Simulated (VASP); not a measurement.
These are PW91 GGA, VASP's PBE PAW potentials (set 64) (plane waves; VASP 6.6.1) values and carry that method's errors. For the first row: Run with 520 eV cut-off, 13×13×10 Γ-centred mesh, first-order Methfessel-Paxton smearing of 0.10 eV, potentials Cu Au.

| system | energy (eV/atom) |
|---|---|
| CuAu (L1_0) | -3.5462 |
| Cu (fcc) | -3.7281 |
| Au (fcc) | -3.2489 |

The references are the elements' solids at the same level; no temperature or zero-point terms are added.  Spin-orbit coupling is left out; its effect on gold's total energy largely cancels in the formation energy.

Task: What is the formation energy per atom of CuAu?

Result: The references average (1×(-3.7281) + 1×(-3.2489))/2 = -3.4885 eV, so the formation energy is -3.5462 − (-3.4885) = -0.058 eV/atom. Measured: -0.093 eV/atom at 320 K (as given by Niraj K. Nepal et al., Physical Review B (2019), arXiv:1905.09348).
